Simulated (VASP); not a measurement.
## NbB2: equation of state with PBEsol

The system is NbB2.

```
Nb B
1.0
     3.08643    0.00000    0.00000
    -1.54322    2.67293    0.00000
     0.00000    0.00000    3.30743
Nb B
1 2
Direct
  0.00000 0.00000 0.00000
  0.66667 0.33333 0.50000
  0.33333 0.66667 0.50000
```

```
Program                : VASP 6.6.1
Task                   : equation of state
Functional             : PBEsol
Potentials or basis    : VASP PAW PBE potentials, release 64 (Nb_sv, B)
Cutoff                 : 520 eV
k mesh                 : 8 × 8 × 8
Occupations            : fermi-dirac, width 0.05 eV
Spin                   : no spin polarisation
Ladder                 : gaps
Further INCAR settings : ALGO = Normal; EDIFF = 1e-06
```

```json
{
  "Equilibrium volume": "9.10 Å³/atom",
  "Bulk modulus at fixed shape and positions": "302 GPa",
  "Pressure derivative of the bulk modulus": "4.0 (rough: it moves with the points fitted)"
}
```

Energy against volume, from the lowest point:
| volume (Å³/atom) | energy (meV/atom) |
| --- | --- |
| 8.731 | 14.99 |
| 8.913 | 3.69 |
| 9.095 | 0.00 |
| 9.277 | 3.19 |
| 9.459 | 12.60 |

All runs of the series together: 50 s on 1 thread of Intel(R) Xeon(R) Platinum 8488C (Sapphire Rapids), on a shared host.

Caveat: the cell was scaled at fixed shape and fractional positions, which overstates the stiffness of a crystal with free parameters, most of all of layers and chains; the PAW data sets were made with another functional, which shifts forces and pressure a little.
